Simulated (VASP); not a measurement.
# BaHCl (P4/nmm) in VASP: further runs

BaHCl is run at these levels: r2SCAN; tasks: single point.

All numbers are computed with VASP 6.6.1; they aren't measurements. Logs are shortened: lines on timing, memory, paths and dates and some standing lists are left out, and cuts for length are marked.

**1. The cell of the first run**

Symmetry: P4/nmm, No. 129, tetragonal system. The conventional cell has a = 4.329 Å, b = 4.329 Å, c = 7.027 Å, α = 90.00°, β = 90.00°, γ = 90.00°. Within 3.4 Å of Ba (site symmetry 4mm) lie 4 H at 2.61 Å and 5 Cl at 3.15 to 3.21 Å. Within 3.4 Å of H (site symmetry -4m2) lie 4 Ba at 2.61 Å and 4 H at 3.06 Å and 4 Cl at 3.24 Å. Within 4.2 Å of Cl (site symmetry 4mm) lie 6 Ba at 3.15 to 3.87 Å and 4 H at 3.24 Å and 4 Cl at 3.76 Å.

**2. Single point, r2SCAN (volume scaled by 0.94, then relaxed in part)**

The input, POSCAR:

```
BaHCl
1.0
    4.3287971944      0.0000000000      0.0000000000
    0.0000000000      4.3287971944      0.0000000000
    0.0000000000      0.0000000000      7.0266502653
Ba H Cl
2 2 2
Direct
    0.0000000000      0.5000000000      0.2070176599
    0.5000000000      0.0000000000      0.7929823401
    0.0000000000      0.0000000000      0.0000000000
    0.5000000000      0.5000000000      0.0000000000
    0.0000000000      0.5000000000      0.6559931042
    0.5000000000      0.0000000000      0.3440068958
```

The input, INCAR.step1:

```
ALGO = Normal
EDIFF = 1E-4
ENCUT = 520
GGA = PE
ISMEAR = 0
LASPH = True
LCHARG = False
LREAL = False
LWAVE = True
NBANDS = 27
NELM = 100
PREC = Accurate
SIGMA = 0.02
```

The input, INCAR.step2:

```
ALGO = Normal
EDIFF = 1E-6
ENCUT = 520
ISIF = 2
ISMEAR = 0
ISTART = 1
LASPH = True
LCHARG = True
LELF = True
LMIXTAU = True
LREAL = False
LVHAR = True
LWAVE = False
METAGGA = R2SCAN
NBANDS = 27
NELM = 100
PREC = Accurate
SIGMA = 0.02
```

The input, KPOINTS:

```
k-points
0
Gamma
  6 6 4
```

Potentials or basis: VASP PAW PBE potentials, release 64 (Ba_sv, H, Cl).

Run with:

```sh
$ cat potpaw_PBE.64/Ba_sv/POTCAR potpaw_PBE.64/H/POTCAR potpaw_PBE.64/Cl/POTCAR > POTCAR
$ cp INCAR.step1 INCAR
$ mpirun -np 1 vasp_std > vasp.out
$ cp INCAR.step2 INCAR
$ mpirun -np 1 vasp_std > vasp.out
```

OUTCAR:

```text
EDIFF = 1E-6
   ENCUT = 520
   ISIF = 2
   ISMEAR = 0
   ISTART = 1
   LASPH = True
   LREAL = False
   METAGGA = R2SCAN
   NELM = 100
   PREC = Accurate

 ion  position               nearest neighbor table
   1  0.000  0.500  0.207-   3 2.61   4 2.61   3 2.61   4 2.61   5 3.15   6 3.21   6 3.21   6 3.21
                             6 3.21   2 4.22   2 4.22   2 4.22   2 4.22
   2  0.500  0.000  0.793-   3 2.61   4 2.61   4 2.61   3 2.61   6 3.15   5 3.21   5 3.21   5 3.21
                             5 3.21   1 4.22   1 4.22   1 4.22   1 4.22
   3  0.000  0.000  0.000-   1 2.61   2 2.61   1 2.61   2 2.61
   4  0.500  0.500  0.000-   1 2.61   2 2.61   2 2.61   1 2.61
   5  0.000  0.500  0.656-   1 3.15   2 3.21   2 3.21   2 3.21   2 3.21
   6  0.500  0.000  0.344-   2 3.15   1 3.21   1 3.21   1 3.21   1 3.21

  LATTYP: Found a simple tetragonal cell.
 ALAT       =     4.3287971944
 C/A-ratio  =     1.6232338799

  Lattice vectors:

 A1 = (   4.3287971944,   0.0000000000,   0.0000000000)
 A2 = (   0.0000000000,   4.3287971944,   0.0000000000)
 A3 = (   0.0000000000,   0.0000000000,   7.0266502653)

Analysis of symmetry for initial positions (statically):
=====================================================================
 Subroutine PRICEL returns:
 Original cell was already a primitive cell.

 Routine SETGRP: Setting up the symmetry group for a
 simple tetragonal supercell.

 Subroutine GETGRP returns: Found 16 space group operations
 (whereof  8 operations were pure point group operations)
 out of a pool of 16 trial point group operations.

The static configuration has the point symmetry D_2d.
 The point group associated with its full space group is D_4h.

Analysis of symmetry for dynamics (positions and initial velocities):
=====================================================================
 Subroutine PRICEL returns:
 Original cell was already a primitive cell.

 Routine SETGRP: Setting up the symmetry group for a
 simple tetragonal supercell.

 Subroutine GETGRP returns: Found 16 space group operations
 (whereof  8 operations were pure point group operations)
 out of a pool of 16 trial point group operations.

The dynamic configuration has the point symmetry D_2d.
 The point group associated with its full space group is D_4h.

 Subroutine INISYM returns: Found 16 space group operations
 (whereof  8 operations are pure point group operations),
 and found     1 'primitive' translations

----------------------------------------------------------------------------------------

                                     Primitive cell

  volume of cell :     131.6688

  direct lattice vectors                    reciprocal lattice vectors
     4.328797194  0.000000000  0.000000000     0.231011053  0.000000000  0.000000000
     0.000000000  4.328797194  0.000000000     0.000000000  0.231011053  0.000000000
     0.000000000  0.000000000  7.026650265     0.000000000  0.000000000  0.142315323

  length of vectors
     4.328797194  4.328797194  7.026650265     0.231011053  0.231011053  0.142315323

  position of ions in fractional coordinates (direct lattice)
     0.000000000  0.500000000  0.207017660
     0.500000000  0.000000000  0.792982340
     0.000000000  0.000000000  0.000000000
     0.500000000  0.500000000  0.000000000
     0.000000000  0.500000000  0.655993104
     0.500000000  0.000000000  0.344006896

  ion indices of the primitive-cell ions
   primitive index   ion index
                 1           1
                 2           2
                 3           3
                 4           4
                 5           5
                 6           6

----------------------------------------------------------------------------------------

 KPOINTS: k-points

Automatic generation of k-mesh.
 Grid dimensions read from file:
 generate k-points for:    6    6    4

 Generating k-lattice:

  Cartesian coordinates                     Fractional coordinates (reciprocal lattice)
     0.038501842  0.000000000  0.000000000     0.166666667  0.000000000  0.000000000
     0.000000000  0.038501842  0.000000000     0.000000000  0.166666667  0.000000000
     0.000000000  0.000000000  0.035578831     0.000000000  0.000000000  0.250000000

  Length of vectors
     0.038501842  0.038501842  0.035578831

  Shift w.r.t. Gamma in fractional coordinates (k-lattice)
     0.000000000  0.000000000  0.000000000

 Subroutine IBZKPT returns following result:
 ===========================================

 Found     30 irreducible k-points:

 Following reciprocal coordinates:
            Coordinates               Weight
  0.000000  0.000000  0.000000      1.000000
  0.166667  0.000000  0.000000      4.000000
  0.333333  0.000000  0.000000      4.000000
  0.500000  0.000000  0.000000      2.000000
  0.166667  0.166667  0.000000      4.000000
  0.333333  0.166667  0.000000      8.000000
[... 16 lines left out ...]
  0.333333  0.000000  0.500000      4.000000
  0.500000  0.000000  0.500000      2.000000
 [... further k-points ...]
   k-points           NKPTS =     30   k-points in BZ     NKDIM =     30   number of bands    NBANDS=     27
   number of dos      NEDOS =    301   number of ions     NIONS =      6
   total plane-waves  NPLWV =  55296
   dimension x,y,z NGX =    32 NGY =   32 NGZ =   54
   dimension x,y,z NGXF=    64 NGYF=   64 NGZF=  108
   ions per type =               2   2   2
   NGX,Y,Z   is equivalent  to a cutoff of  12.29, 12.29, 12.78 a.u.
   NGXF,Y,Z  is equivalent  to a cutoff of  24.58, 24.58, 25.55 a.u.
 SYSTEM =  unknown system
   PREC   = accura    normal or accurate (medium, high low for compatibility)
   ISTART =      1    job   : 0-new  1-cont  2-samecut
   ICHARG =      0    charge: 1-file 2-atom 10-const
   ISPIN  =      1    spin polarized calculation?
   LNONCOLLINEAR =      F non collinear calculations
   LSORBIT =      F    spin-orbit coupling
   LASPH  =      T    aspherical Exc in radial PAW
   ENCUT  =  520.0 eV  38.22 Ry    6.18 a.u.   8.05  8.05 13.06*2*pi/ulx,y,z
   NELM   =    100;   NELMIN=  2; NELMDL=  0     # of ELM steps
   EDIFF  = 0.1E-05   stopping-criterion for ELM
   LREAL  =      F    real-space projection
   EDIFFG = 0.1E-04   stopping-criterion for IOM
   NSW    =      0    number of steps for IOM
   IBRION =     -1    ionic relax: 0-MD 1-quasi-New 2-CG
   NFREE  =      0    steps in history (QN), initial steepest desc. (CG)
   ISIF   =      2    stress and relaxation
   ISYM   =      2    0-nonsym 1-usesym 2-fastsym
   POTIM  = 0.5000    time-step for ionic-motion
   TEBEG  =    0.0;   TEEND  =   0.0 temperature during run
   PSTRESS=    0.0 pullay stress
   NELECT =      36.0000    total number of electrons
   NUPDOWN=      -1.0000    fix difference up-down
   EMIN   =  10.00;   EMAX   =-10.00  energy-range for DOS
   EFERMI =   0.00;   METHOD = LEGACY
   ISMEAR =     0;   SIGMA  =   0.02  broadening in eV -4-tet -1-fermi 0-gaus
   EFERMI_NEDOS =   21; number of points for ismear=-14 and -15
   IALGO  =     38    algorithm
   IMIX   =      4    mixing-type and parameters
     AMIX     =   0.40;   BMIX     =  1.00
     AMIX_MAG =   1.60;   BMIX_MAG =  1.00
  volume/ion in A,a.u.               =      21.94       148.09
  Fermi-wavevector in a.u.,A,eV,Ry     =   1.062547  2.007922 15.361055  1.129006
  Thomas-Fermi vector in A             =   2.198001
   LORBIT       =      0    0 simple, 1 ext, 2 COOP (PROOUT), +10 PAW based schemes
   METAGGA = R2SCAN    functional components
   LHFCALC =     F    Hartree Fock is set to
   AEXX    =    0.0000 exact exchange contribution
   IVDW    =     0    specifies the selected vdW correction
   LEPSILON=     F    determine dielectric tensor
   LRPA    =     F    only Hartree local field effects (RPA)
 non-spin polarized calculation
 Gauss-broadening in eV      SIGMA  =   0.02
  energy-cutoff  :      520.00
  volume of cell :      131.67
 maximum number of plane-waves:      3600
   NGX = 17   NGY = 17   NGZ = 27

 number of electron      35.9999999 magnetization

 Free energy of the ion-electron system (eV)
  ---------------------------------------------------
  ext. energy  EPLUGINS =         0.00000000
  ---------------------------------------------------
  free energy    TOTEN  =       -82.72238876 eV

  energy without entropy =      -82.72238876  energy(sigma->0) =      -82.72238876

 E-fermi :   1.1890     XC(G=0):  -9.3398

 val. band max:        1.0375305160   @ k =   0.0000   0.0000   0.5000
 cond. band min:       4.6286799461   @ k =   0.0000   0.0000   0.5000
 fundamental gap:      3.5911494301
 Fermi energy:         1.1890145759

 k-point     1 :       0.0000    0.0000    0.0000
  band No.  band energies     occupation
      1     -25.4793      2.00000
      2     -25.4039      2.00000
      3     -14.0779      2.00000
      4     -13.7287      2.00000
      5     -10.4866      2.00000
      6     -10.2470      2.00000
[... 19 lines left out ...]
     26       8.3913      0.00000
     27       8.4828      0.00000

 k-point     2 :       0.1667    0.0000    0.0000
  band No.  band energies     occupation
      1     -25.4671      2.00000
      2     -25.4017      2.00000
      3     -14.0797      2.00000
      4     -13.7871      2.00000
      5     -10.5763      2.00000
      6     -10.2710      2.00000
[... 19 lines left out ...]
     26       8.0604      0.00000
     27       8.7135      0.00000

 k-point     3 :       0.3333    0.0000    0.0000
  band No.  band energies     occupation
      1     -25.4390      2.00000
      2     -25.4010      2.00000
      3     -14.0744      2.00000
      4     -13.9167      2.00000
      5     -10.6389      2.00000
      6     -10.3902      2.00000
[... 594 lines left out ...]
      1     -25.4333      2.00000
      2     -25.4064      2.00000
      3     -14.1156      2.00000
      4     -13.9283      2.00000
      5     -10.4377      2.00000
      6     -10.2497      2.00000
[... 19 lines left out ...]
     26       8.9800      0.00000
     27       9.0490      0.00000

 k-point    24 :       0.5000    0.0000    0.5000
  band No.  band energies     occupation
      1     -25.4125      2.00000
      2     -25.4125      2.00000
      3     -14.0574      2.00000
      4     -14.0574      2.00000
      5     -10.2627      2.00000
      6     -10.2627      2.00000
[... 19 lines left out ...]
     26       8.4946      0.00000
     27       9.1805      0.00000

 [... further k-points ...]
[... 5 lines left out ...]
  --------------------------------------------------------------------------------------
  -------------------------------------------------------------------------------------
  Total        2.5351803      2.5351803      2.5404306      0.0000000      0.0000000      0.0000000
  in kB       30.8486826     30.8486826     30.9125692      0.0000000      0.0000000      0.0000000
  external PRESSURE =      30.8699781 kB  Pullay stress =       0.0000000 kB

 VOLUME and BASIS-vectors are now :
 -----------------------------------------------------------------------------
  energy-cutoff  :      520.00
  volume of cell :      131.67
      direct lattice vectors                 reciprocal lattice vectors
     4.328797194  0.000000000  0.000000000     0.231011053  0.000000000  0.000000000
     0.000000000  4.328797194  0.000000000     0.000000000  0.231011053  0.000000000
     0.000000000  0.000000000  7.026650265     0.000000000  0.000000000  0.142315323

 POSITION                                       TOTAL-FORCE (eV/Angst)
 -----------------------------------------------------------------------------------
      0.00000      2.16440      1.45464        -0.000000      0.000000      0.022624
      2.16440      0.00000      5.57201         0.000000     -0.000000     -0.022624
      0.00000      0.00000      0.00000        -0.000000      0.000000      0.000000
      2.16440      2.16440      0.00000        -0.000000     -0.000000      0.000000
      0.00000      2.16440      4.60943         0.000000     -0.000000     -0.011518
      2.16440      0.00000      2.41722        -0.000000     -0.000000      0.011518
 -----------------------------------------------------------------------------------
    total drift:                                0.000000      0.000000     -0.000000

  FREE ENERGIE OF THE ION-ELECTRON SYSTEM (eV)
  ---------------------------------------------------
  free  energy   TOTEN  =       -82.7223887567 eV

  energy  without entropy=      -82.7223887567  energy(sigma->0) =      -82.72238876
```

Wall time 4.7 min (1 thread of Intel Xeon Platinum 8175M at 2.50GHz (Skylake/Cascade Lake), shared host); peak memory 0.3 GiB.

Results:

- Free energy: -82.7224 eV
- Pressure: 3.1 GPa
- Largest force: 0.023 eV/Å
- Band gap on the k mesh: 3.59 eV, direct

Forces in eV/Å, atoms in the order of the input:
```
Ba   0.000  0.000  0.023
Ba   0.000  0.000 -0.023
H    0.000  0.000  0.000
H    0.000  0.000  0.000
Cl   0.000  0.000 -0.012
Cl   0.000  0.000  0.012
```

Caveat: the PAW data sets were made with another functional, which shifts forces and pressure a little; spin-orbit coupling is left out, which moves the levels of the heavy elements.

**3. Single point, r2SCAN (volume scaled by 0.97, then relaxed in part)**

The input, POSCAR:

```
BaHCl
1.0
    4.3589346440      0.0000000000      0.0000000000
    0.0000000000      4.3589346440      0.0000000000
    0.0000000000      0.0000000000      7.1509869054
Ba H Cl
2 2 2
Direct
    0.0000000000      0.5000000000      0.2074608208
    0.5000000000      0.0000000000      0.7925391792
    0.0000000000      0.0000000000      0.0000000000
    0.5000000000      0.5000000000      0.0000000000
    0.0000000000      0.5000000000      0.6543143672
    0.5000000000      0.0000000000      0.3456856328
```

The input, INCAR.step1:

```
ALGO     = Normal         # electronic algorithm
EDIFF    = 1E-4           # SCF threshold, eV
ENCUT    = 520            # plane-wave cutoff, eV
GGA      = PE             # functional
ISMEAR   = 0              # smearing method
LASPH    = True           # aspherical terms in the spheres
LCHARG   = False          # write CHGCAR
LREAL    = False          # projectors in reciprocal space
LWAVE    = True           # write WAVECAR
NBANDS   = 27             # bands
NELM     = 60             # most SCF steps
PREC     = Accurate       # precision mode
SIGMA    = 0.02           # smearing width, eV
```

The input, INCAR.step2:

```
ALGO     = Normal         # electronic algorithm
EDIFF    = 1E-6           # SCF threshold, eV
ENCUT    = 520            # plane-wave cutoff, eV
ISIF     = 2              # what is computed and relaxed
ISMEAR   = 0              # smearing method
ISTART   = 1            
LASPH    = True           # aspherical terms in the spheres
LCHARG   = False          # write CHGCAR
LMIXTAU  = True         
LREAL    = False          # projectors in reciprocal space
LWAVE    = False          # write WAVECAR
METAGGA  = R2SCAN         # meta-GGA
NBANDS   = 27             # bands
NELM     = 60             # most SCF steps
PREC     = Accurate       # precision mode
SIGMA    = 0.02           # smearing width, eV
```

KPOINTS is that of step 2.

Potentials or basis: VASP PAW PBE potentials, release 64 (Ba_sv, H, Cl).

Run with:

```sh
$ cat potpaw_PBE.64/Ba_sv/POTCAR potpaw_PBE.64/H/POTCAR potpaw_PBE.64/Cl/POTCAR > POTCAR
$ cp INCAR.step1 INCAR
$ mpirun -np 1 vasp_std > vasp.out
$ cp INCAR.step2 INCAR
$ mpirun -np 1 vasp_std > vasp.out
```

Wall time 4.5 min (1 thread of Intel Xeon Platinum 8175M at 2.50GHz (Skylake/Cascade Lake), shared host); peak memory 0.3 GiB.

It converged, with:

- Free energy: -82.7864 eV
- Pressure: 1.7 GPa
- Largest force: 0.022 eV/Å
- Band gap on the k mesh: 3.71 eV, direct

Forces on the atoms (eV/Å):
```
Ba   0.000  0.000  0.022
Ba   0.000  0.000 -0.022
H    0.000  0.000  0.000
H    0.000  0.000  0.000
Cl   0.000  0.000 -0.008
Cl   0.000  0.000  0.008
```

Stress tensor (GPa, compression positive):
```
1.71 0.00 0.00
0.00 1.71 0.00
0.00 0.00 1.61
```

Levels at points of the mesh, in eV from the valence-band top:
```csv
k point,band 16,band 17,band 18,band 19,band 20,band 21
"(0.00, 0.00, 0.00)",-1.95,-0.81,-0.53,4.28,4.97,5.49
"(0.50, 0.00, 0.00)",-2.25,-0.35,-0.35,5.30,5.30,5.66
"(0.50, 0.50, 0.00)",-2.05,-0.38,-0.38,4.89,4.89,7.77
"(0.00, 0.00, 0.50)",-1.93,-0.50,0.00,3.71,5.00,5.73
"(0.50, 0.00, 0.50)",-2.32,-0.19,-0.19,5.48,5.48,6.28
"(0.50, 0.50, 0.50)",-2.03,-0.38,-0.38,5.90,5.90,6.86
```

Caveat: the PAW data sets were made with another functional, which shifts forces and pressure a little; spin-orbit coupling is left out, which moves the levels of the heavy elements.

[end of part 1 of 3]
